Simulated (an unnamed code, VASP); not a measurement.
# TiAl: VASP beside the unnamed code

One calculation is typed for both programs; each brings its own data sets. How far apart do they land? The cell is taken from a series of runs on this material, whose earlier steps may have relaxed, scaled, displaced or heated it; both programs get it as it stands.

Main program and level: unnamed code; plane waves, with VASP 6.6.1 beside it; PBEsol.

### 1. Set-up

The structure is monoclinic, space group P2/m (No. 10). The conventional cell has a = 4.463 Å, b = 3.156 Å, c = 4.463 Å, α = 90.00°, β = 90.00°, γ = 90.00°. Nearest to Ti lie 8 Al at 2.74 Å and 1 Ti at 2.89 Å. Nearest to Al lie 8 Ti at 2.74 Å and 1 Al at 2.89 Å. Farther neighbours are not listed.

### 2. The unnamed code: single point, PBEsol, pair 1

The unnamed code runs on its PAW soft_1 files.

With cell and atoms fixed, the geometry can't cause a difference; cores, projectors, grids and the points listed under the comparison can.

Contents of input.yaml:

```yaml
crystal:
  lattice:
    - [-3.1556724881, 0.0, 0.0]
    - [0.0, -3.1556724881, -3.1556724881]
    - [0.0, -3.1556724881, 3.1556724881]
  atoms:
    - { symbol: Ti, position: [0.5, 0.0133456135, 0.471734381] }
    - { symbol: Ti, position: [0.5, 0.4866543865, 0.028265619] }
    - { symbol: Al, position: [0.0, 0.9866062828, -0.0283675013] }
    - { symbol: Al, position: [0.0, 0.5133937172, 0.5283675013] }
kpoints:
  mp_grid: { grid: [14, 10, 10] }
hamiltonian:
  xc: pbesol
  pseudopotentials: { kind: paw, paw: { folder: soft_1 }, xc_functional: pbe }
scf:
  occupations: { method: methfessel_paxton, width: 0.2 }
output:
  forces: true
  stress: true
  eigenvalues: true
```

Run with:

```
> dft run input.yaml --threads 4 --pin off --max-ram 10240MiB --backend cpu --events-out ev --progress --plain --runs-dir out
```

Numbers of over 12 decimals in the logs are rounded to 6 here.

What it wrote:

```text
Engine: dft, aarch64-unknown-linux-gnu
Pseudopotentials: kind: paw
Pseudopotential: Ti, paw, valence charge 12, recommended cutoff 420 eV (normal), soft_1/Ti.paw
Pseudopotential: Al, paw, valence charge 3, recommended cutoff 420 eV (normal), soft_1/Al.paw
Functional definition: PBEsol
  exchange = pbesol_x
  correlation = pbesol_c
Crystal: 4 atoms, lattice volume = 62.850 Å³
Basis set: ecut = 420 eV, 1243 PW (Γ), exchange–correlation on 48×60×60 points (8 copies of the dense FFT grid, shifted against one another)
Bands: 19, of which v1, the nominal top of the filled ones, is band 15 counted from 1 (14 counted from 0)
Symmetry: 4 space group operations
Space group: P2/m (ITA 10), of the structure as read, at distance tolerance 4.0e-5 Å
k-points: 416 of 1400
Non-local potential: Ti, projectors of the file, l = 0: 3, l = 1: 2, l = 2: 3, l = 3: 1
Non-local potential: Al, projectors of the file, l = 0: 2, l = 1: 2, l = 2: 1
PAW form: soft (Blöchl's): semilocal exchange-correlation on the pseudo side does not see the compensation charge
PAW frozen core: Ti, regenerated for the run's functional, and the local potential with it (the file was generated under x = pbe(κ = 0.804, μ = 0.219515), c = pbe(β = 0.066725))
PAW frozen core: Al, regenerated for the run's functional, and the local potential with it (the file was generated under x = pbe(κ = 0.804, μ = 0.219515), c = pbe(β = 0.066725))
PAW one-centre angular grid: Ti, 590 points (default); XC on 64 Gauss nodes
PAW one-centre angular grid: Al, 110 points (default); XC on 64 Gauss nodes
Initial density: superposition of atomic densities (chi_scale 0.1, normalization cell, long waves kept (reshape's long-wave potential 0.00 eV rms))
Initial wavefunctions: pseudopotential atomic-orbital guess
Functional: x = pbesol(κ = 0.804, μ = 0.123457), c = pbesol(β = 0.046)
SCF iter   1: F=—  HF=-5998.484522 eV  |F-HF|=—  |Δ(HF+E_count)|=         —  Δρ=4.44e-2  dr2=1.18e0  ethr=3.10e-3  ⟨swp⟩=5.2  Hψ=32829  notcnv=0
preconditioner: auto → Kerker (q_TF=auto, 2.412 Å⁻¹)  [metal: Δε(μ)=0.000 eV  Ē_g=4.071 eV  σ=0.200 eV  W_gap=0.00  n_scr=10 (ndim 8)  ℏωp=17.5 eV  f_vac=0.000  D(μ)=5.10/eV (n_scr^D=62)]
SCF iter   2: F=—  HF=-5998.160201 eV  |F-HF|=—  |Δ(HF+E_count)|=   3.24e-1  S|Δr|=    0.00e0  Δρ=2.05e-2  dr2=2.72e-1  ethr=3.10e-3  ⟨swp⟩=2.4  Hψ=14957  notcnv=0
SCF iter   3: F=—  HF=-5998.048520 eV  |F-HF|=—  |Δ(HF+E_count)|=   1.12e-1  S|Δr|=    0.00e0  Δρ=7.61e-3  dr2=4.55e-2  ethr=9.07e-4  ⟨swp⟩=1.4  Hψ=8199  notcnv=0
SCF iter   4: F=—  HF=-5998.026481 eV  |F-HF|=—  |Δ(HF+E_count)|=   2.20e-2  S|Δr|=    0.00e0  Δρ=1.19e-3  dr2=1.05e-3  ethr=1.52e-4  ⟨swp⟩=2.0  Hψ=10656  notcnv=0
SCF iter   5: F=—  HF=-5998.026113 eV  |F-HF|=—  |Δ(HF+E_count)|=   3.67e-4  S|Δr|=    0.00e0  Δρ=3.08e-4  dr2=5.63e-5  ethr=3.49e-6  ⟨swp⟩=2.0  Hψ=10900  notcnv=0
SCF iter   6: F=—  HF=-5998.026079 eV  |F-HF|=—  |Δ(HF+E_count)|=   3.48e-5  S|Δr|=    0.00e0  Δρ=4.18e-5  dr2=7.20e-7  ethr=1.88e-7  ⟨swp⟩=2.6  Hψ=13447  notcnv=0
SCF iter   7: F=-5998.026078 eV  HF=-5998.026078 eV  |F-HF|=6.91e-8  |Δ(HF+E_count)|=   2.10e-7  S|Δr|=    0.00e0  Δρ=1.37e-5  dr2=9.57e-8  ethr=3.33e-10  ⟨swp⟩=5.6  Hψ=35532  notcnv=0
SCF 1 converged in 7 iterations: F = -5998.026078 eV  dr2 = 9.57e-8
  greatest PAW one-centre occupation: 0.998 electrons in one spin orbital (limit 2), on the Ti atom at site 1 (counted from 0), in its partial waves of l = 0
SCF converged after 7 iterations
Stability not checked: this state was not tested for a lower state beside it, because cold or Methfessel-Paxton smearing, or corrected tetrahedra, fill the levels in a way that the test cannot read (fill_not_monotonic; see scf.lower_state_search)
Free energy (F): -5998.026078 eV
Harris-Foulkes:  -5998.026078 eV  (|F-HF|=6.91e-8)
Internal energy: -5998.014945 eV  (E = F + TS)
E sigma→0 (E₀):  -5998.023295 eV
Entropy (-TS):   -0.011133 eV (-2.783 meV/atom)
Fermi energy:    11.496736 eV
--- Per-component energies (eV) ---
  E_band       = -317.987981
  E_kinetic    = 610.349250
  E_local      = -2151.211428  (includes V_loc(G=0)·N_el)
  E_nonlocal   = 146.335858
  E_hartree    = 890.887017
  E_xc         = -306.709915
  E_vxc        = -350.461467  (∫ρ·V_xc dr)
  E_paw        = -2948.946914  (= ΣΔE_a)
  E_vpaw       = -354.758656  (= ΣTr[D̂ρ^β])
  E_aug_tail   = -0.000155  (compensation charges beyond the density's cutoff)
  E_ewald      = -2239.035705
  E_core_change = 0.317047  (= ΣΔE_core)
  E_smearing   = -0.011133  (= −TS)
  E_closure    = 0.000000  (closes the sum)
  Σ components = -5998.026078   (vs F -5998.026078, Δ=0.00e0)
--- Forces (eV/Å), atoms counted from 1 ---
  atom   1  Ti     0.00000000     0.03823510    -0.03017071
  atom   2  Ti     0.00000000    -0.03823510     0.03017071
  atom   3  Al     0.00000000     0.11802376    -0.07806436
  atom   4  Al     0.00000000    -0.11802376     0.07806436
  max |Σ_I F_I| component: 0.00e0 eV/Å
--- Stress (GPa, compression-positive) ---
       -2.156307       0.000000       0.000000
        0.000000       1.266230      -1.013256
        0.000000      -1.013256       1.918835
  P = ⅓ Tr σ = 0.3429 GPa (3.429 kbar)
--- Band table (eV; the first three rows and the last of 416) ---
  k-point 0: bands = [... 11 lower, 9.4729, 10.1019, 10.1258, 10.2774, 12.2526, 12.3425, 13.3946, 13.4927]
  k-point 1: bands = [... 11 lower, 9.3936, 10.1320, 10.2344, 10.5461, 12.2636, 12.3491, 13.2993, 13.4233]
  k-point 2: bands = [... 11 lower, 9.4092, 10.1487, 10.2332, 11.0207, 12.2753, 12.3937, 13.0145, 13.0715]
  k-point 415: bands = [... 11 lower, 9.3982, 9.4828, 9.4935, 10.1934, 10.3402, 12.2234, 12.3527, 12.4030]
```

Wall time 7.1 s (4 threads of Arm Neoverse V1, shared host); peak memory 0.65 GiB.

The run ends at a pressure of 0.34 GPa, with forces up to 0.14 eV/Å.

### 3. VASP: single point, PBEsol, pair 1

The same cell, functional, mesh and smearing now go to VASP, with its own data sets.

Lines of VASP's logs that name or quote its potential files are left out.

Contents of INCAR:

```
SYSTEM = TiAl
PREC = Accurate
ENCUT = 500
EDIFF = 1E-06
NELM = 120
ISMEAR = 1
SIGMA = 0.2
LREAL = .FALSE.
ALGO = Normal
GGA = PS
NBANDS = 21
LASPH = .TRUE.
LORBIT = 11
LWAVE = .FALSE.
LCHARG = .FALSE.
ISIF = 2
GGA_COMPAT = .FALSE.
KPAR = 2
```

Contents of POSCAR:

```
TiAl
1.0
   -3.1556724881      0.0000000000      0.0000000000
    0.0000000000     -3.1556724881     -3.1556724881
    0.0000000000     -3.1556724881      3.1556724881
Ti Al
2 2
Direct
    0.5000000000      0.0133456135      0.4717343810
    0.5000000000      0.4866543865      0.0282656190
    0.0000000000      0.9866062828      0.9716324987
    0.0000000000      0.5133937172      0.5283675013
```

Contents of KPOINTS:

```
Automatic mesh
0
Gamma
14 10 10
0 0 0
```

The projector-augmented-wave data sets are Ti_sv and Al (PBE family, release 64).

Run with:

```
> mpirun -np 2 vasp_std
```

What it wrote:

```text
[banner, memory and clock lines left out]
running    2 mpi-ranks, on    1 nodes
 distrk:  each k-point on    1 cores,    2 groups
 distr:  one band on    1 cores,    1 groups

 POSCAR found type information on POSCAR TiAl
 POSCAR found :  2 types and       4 ions
|                                                                             |
|               ----> ADVICE to this user running VASP <----                  |
|                                                                             |
|     You enforced a specific xc type in the INCAR file but a different       |
|     [... a line on the potential file left out ...]
|     I HOPE YOU KNOW WHAT YOU ARE DOING!                                     |
|                                                                             |

 LDA part: xc-table for (Slater+PW92), standard interpolation
 POSCAR, INCAR and KPOINTS ok, starting setup
 FFT: planning ... GRIDC
 FFT: planning ... GRID_SOFT
 FFT: planning ... GRID
 WAVECAR not read
 entering main loop
       N       E                     dE             d eps       ncg     rms          rms(c)
DAV:   1     0.297116299965E+03    0.29712E+03   -0.14371E+04 17520   0.150E+03
DAV:   2     0.482256118541E+01   -0.29229E+03   -0.28569E+03 17537   0.448E+02
DAV:   3    -0.269209060737E+02   -0.31743E+02   -0.30774E+02 33141   0.122E+02
DAV:   4    -0.292955847464E+02   -0.23747E+01   -0.23464E+01 22857   0.313E+01
DAV:   5    -0.294416517872E+02   -0.14607E+00   -0.14599E+00 27282   0.631E+00    0.147E+01
DAV:   6    -0.260814762492E+02    0.33602E+01   -0.25547E+01 22315   0.419E+01    0.365E+00
DAV:   7    -0.259975756569E+02    0.83901E-01   -0.17595E+00 23001   0.112E+01    0.253E+00
DAV:   8    -0.259816748479E+02    0.15901E-01   -0.10969E-01 22330   0.240E+00    0.454E-01
DAV:   9    -0.259830047481E+02   -0.13299E-02   -0.12706E-02 26747   0.777E-01    0.306E-01
DAV:  10    -0.259834286310E+02   -0.42388E-03   -0.10424E-03 22150   0.285E-01    0.157E-01
DAV:  11    -0.259835754108E+02   -0.14678E-03   -0.47395E-04 26974   0.192E-01    0.148E-02
DAV:  12    -0.259835795083E+02   -0.40975E-05   -0.22492E-05 24627   0.397E-02    0.734E-03
DAV:  13    -0.259835793796E+02    0.12863E-06   -0.12624E-06 16228   0.143E-02
   1 F= -.25983579E+02 E0= -.25979860E+02  d E =-.111585E-01
```

From OUTCAR (step 3):

```text
ion  position               nearest neighbor table
   1  0.500  0.013  0.472-   3 2.74   3 2.74   3 2.74   3 2.74   4 2.74   4 2.74   4 2.74   4 2.74
                             2 2.89
   2  0.500  0.487  0.028-   4 2.74   4 2.74   4 2.74   4 2.74   3 2.74   3 2.74   3 2.74   3 2.74
                             1 2.89
   3  0.000  0.987  0.972-   1 2.74   1 2.74   1 2.74   1 2.74   2 2.74   2 2.74   2 2.74   2 2.74
                             4 2.89   4 3.07   4 3.26
   4  0.000  0.513  0.528-   2 2.74   2 2.74   2 2.74   2 2.74   1 2.74   1 2.74   1 2.74   1 2.74
                             3 2.89   3 3.07   3 3.26

  LATTYP: Found a simple tetragonal cell.
 ALAT       =     4.4627948311
 C/A-ratio  =     0.7071067812

 Subroutine GETGRP returns: Found  4 space group operations
 (whereof  2 operations were pure point group operations)

The static configuration has the point symmetry C_1h.
 The point group associated with its full space group is C_2h.

 Found    416 irreducible k-points:

   k-points           NKPTS =    416   k-points in BZ     NKDIM =    416   number of bands    NBANDS=     21

   dimension x,y,z NGX =    24 NGY =   36 NGZ =   36
   dimension x,y,z NGXF=    48 NGYF=   72 NGZF=   72

   ENCUT  =  500.0 eV  36.75 Ry    6.06 a.u.   5.75  8.14  8.14*2*pi/ulx,y,z

   NELECT =      30.0000    total number of electrons

 k-points in reciprocal lattice and weights: Automatic mesh
   0.00000000  0.00000000  0.00000000       0.001
   0.07142857  0.00000000  0.00000000       0.001
   0.14285714  0.00000000  0.00000000       0.001
   0.21428571  0.00000000  0.00000000       0.001
   0.28571429  0.00000000  0.00000000       0.001
   0.35714286  0.00000000  0.00000000       0.001
   0.42857143  0.00000000  0.00000000       0.001
   0.50000000  0.00000000  0.00000000       0.001
   0.00000000  0.10000000  0.00000000       0.001
[...]
0.42857143  0.50000000  0.50000000       0.001
   0.50000000  0.50000000  0.50000000       0.001

 average (electrostatic) potential at core
       1 -71.6813       2 -71.6813       3 -70.8008       4 -70.8008

 E-fermi :   8.8118

 k-point     1 :       0.0000    0.0000    0.0000
  band No.  band energies     occupation
    ...
     11       6.6642      2.00000
     12       6.7901      2.00000
     13       7.4170      2.00000
     14       7.4435      2.00000
     15       7.5955      2.00000
     16       9.5658     -0.00000
     17       9.6554     -0.00000
     18      10.7039     -0.00000
     19      10.8015     -0.00000
     20      10.8927     -0.00000
    ...

 k-point     2 :       0.0714    0.0000    0.0000
  band No.  band energies     occupation
    ...
     11       6.6203      2.00000
     12       6.7291      2.00000
     13       7.4038      2.00000
     14       7.5292      2.00000
     15       7.5916      2.00000
     16       9.6761     -0.00000
     17       9.7344     -0.00000
     18      10.5490     -0.00000
     19      10.6254     -0.00000
     20      10.9225     -0.00000
    ...

 k-point     3 :       0.1429    0.0000    0.0000
  band No.  band energies     occupation
    ...
     11       6.4876      2.00000
     12       6.5685      2.00000
     13       7.2237      2.00000
     14       7.6385      2.00000
     15       7.8565      2.00000
     16       9.9278     -0.00000
     17       9.9763     -0.00000
     18      10.1994     -0.00000
     19      10.2838     -0.00000
     20      11.0178     -0.00000
    ...

  Total       -0.8249584      0.5192786      0.7702950      0.0000000     -0.3970025      0.0000000
  in kB      -21.0298821     13.2374769     19.6364016      0.0000000    -10.1204090      0.0000000
  external PRESSURE =       3.9479988 kB  Pullay stress =       0.0000000 kB

  energy-cutoff  :      500.00
  volume of cell :       62.85
      direct lattice vectors                 reciprocal lattice vectors
    -3.155672488  0.000000000  0.000000000    -0.316889666  0.000000000  0.000000000
     0.000000000 -3.155672488 -3.155672488     0.000000000 -0.158444833 -0.158444833
     0.000000000 -3.155672488  3.155672488     0.000000000 -0.158444833  0.158444833

 POSITION                                       TOTAL-FORCE (eV/Angst)
 -----------------------------------------------------------------------------------
     -1.57784     -1.53075      1.44652         0.000000      0.039324     -0.033316
     -1.57784     -1.62492     -1.44652         0.000000     -0.039324      0.033316
      0.00000     -6.17956     -0.04725         0.000000      0.116280     -0.077484
      0.00000     -3.28746      0.04725         0.000000     -0.116280      0.077484
 -----------------------------------------------------------------------------------
    total drift:                               -0.000000      0.000000      0.000000

  FREE ENERGIE OF THE ION-ELECTRON SYSTEM (eV)
  ---------------------------------------------------
  free  energy   TOTEN  =       -25.9835793796 eV

  energy  without entropy=      -25.9724208752  energy(sigma->0) =      -25.97985988

 total charge
# of ion       s       p       d       tot
------------------------------------------
    1        2.200   6.128   1.987  10.315
    2        2.200   6.128   1.987  10.315
    3        0.422   0.410   0.000   0.832
    4        0.422   0.410   0.000   0.832
--------------------------------------------------
tot          5.245  13.075   3.975  22.295

[... 3 further parts left out ...]
```

The run ends at a pressure of 0.39 GPa, with forces up to 0.14 eV/Å.

### 4. Differences

Known differences besides the potentials themselves: the cutoff is 420 eV in the unnamed code and 500 eV in VASP; the unnamed code makes its cores anew for this functional, VASP keeps those of its PBE data sets. Total energies have different zeros and are not compared.

Compared:

```
      quantity  unnamed  VASP  difference
pressure (GPa)    0.34  0.39       -0.05
```

Forces (eV/Å; atoms numbered as in POSCAR):

```
atom       unnamed x, y, z          VASP x, y, z
 Ti1  0.000, 0.038, -0.030  0.000, 0.039, -0.033
 Ti2  0.000, -0.038, 0.030  0.000, -0.039, 0.033
 Al3  0.000, 0.118, -0.078  0.000, 0.116, -0.077
 Al4  0.000, -0.118, 0.078  0.000, -0.116, 0.077
```

The forces differ by 1.6 meV/Å r.m.s., which is 2.5 % of the r.m.s. force of 0.061 eV/Å (both taken over all components).

### 5. VASP: single point, PBEsol, pair 2

With cell and atoms fixed, the geometry can't cause a difference; cores, projectors, grids and the points listed under the comparison can.

INCAR is that of step 3.

Contents of POSCAR:

```
TiAl
1.0
   -3.1556724881      0.0000000000      0.0000000000
    0.0000000000     -3.1556724881     -3.1556724881
    0.0000000000     -3.1556724881      3.1556724881
Ti Al
2 2
Direct
    0.5000000000      0.0209716784      0.4555825987
    0.5000000000      0.4790283216      0.0444174013
    0.0000000000      0.9789527301      0.9554224980
    0.0000000000      0.5210472699      0.5445775020
```

KPOINTS is that of step 3.

Run with:

```
> mpirun -np 2 vasp_std
```

What it wrote:

```text
[banner, memory and clock lines left out]
running    2 mpi-ranks, on    1 nodes
[...]
[... a notice as in an earlier step ...]

 LDA part: xc-table for (Slater+PW92), standard interpolation
 POSCAR, INCAR and KPOINTS ok, starting setup
[...]
entering main loop
       N       E                     dE             d eps       ncg     rms          rms(c)
DAV:   1     0.297014567749E+03    0.29701E+03   -0.14382E+04 17520   0.150E+03
DAV:   2     0.474880083969E+01   -0.29227E+03   -0.28568E+03 17542   0.448E+02
DAV:   3    -0.269506538448E+02   -0.31699E+02   -0.30801E+02 33224   0.122E+02
DAV:   4    -0.292877553050E+02   -0.23371E+01   -0.23098E+01 22774   0.314E+01
[...]
DAV:  11    -0.259883157099E+02   -0.15275E-03   -0.47708E-04 26429   0.201E-01    0.140E-02
DAV:  12    -0.259883200644E+02   -0.43546E-05   -0.27998E-05 23091   0.413E-02    0.757E-03
DAV:  13    -0.259883199901E+02    0.74315E-07   -0.15335E-06 16239   0.164E-02
   1 F= -.25988320E+02 E0= -.25983266E+02  d E =-.151630E-01
```

Parts of OUTCAR (step 5):

```text
  Total       -1.6009976      1.2734685      1.4504374      0.0000000     -0.7217860      0.0000000
  in kB      -40.8127158     32.4633274     36.9746268      0.0000000    -18.3998080      0.0000000
  external PRESSURE =       9.5417461 kB  Pullay stress =       0.0000000 kB

 POSITION                                       TOTAL-FORCE (eV/Angst)
 -----------------------------------------------------------------------------------
     -1.57784     -1.50385      1.37149         0.000000      0.019373      0.261520
     -1.57784     -1.65182     -1.37149         0.000000     -0.019373     -0.261520
      0.00000     -6.10425     -0.07425         0.000000      0.018152     -0.136878
      0.00000     -3.36276      0.07425         0.000000     -0.018152      0.136878
 -----------------------------------------------------------------------------------
    total drift:                               -0.000000     -0.000000     -0.000000

  FREE ENERGIE OF THE ION-ELECTRON SYSTEM (eV)
  ---------------------------------------------------
  free  energy   TOTEN  =       -25.9883199901 eV

  energy  without entropy=      -25.9731569425  energy(sigma->0) =      -25.98326564

[... 2 parts as in an earlier step ...]

[... 1 further part left out ...]
[key lines of the parts left out:]
E-fermi :   8.7282
```

The run ends at a pressure of 0.95 GPa, with forces up to 0.26 eV/Å.

(Part 1 of 2 ends here.)

[Lines on the potential files, build, host, timing and source positions are cut from VASP's logs without a mark.]

[Logs are printed without paths, hosts, clocks, repeated set-up lines and the standing remarks that a program may print on its own settings, such as how far it seeks lower states.]

[Hosts, paths, dates, database ids (printed as entryN), source tags and the programs' standing remarks are cut or masked in the printed files.]

[VASP runs that did not converge can be left out without a line of their own.]
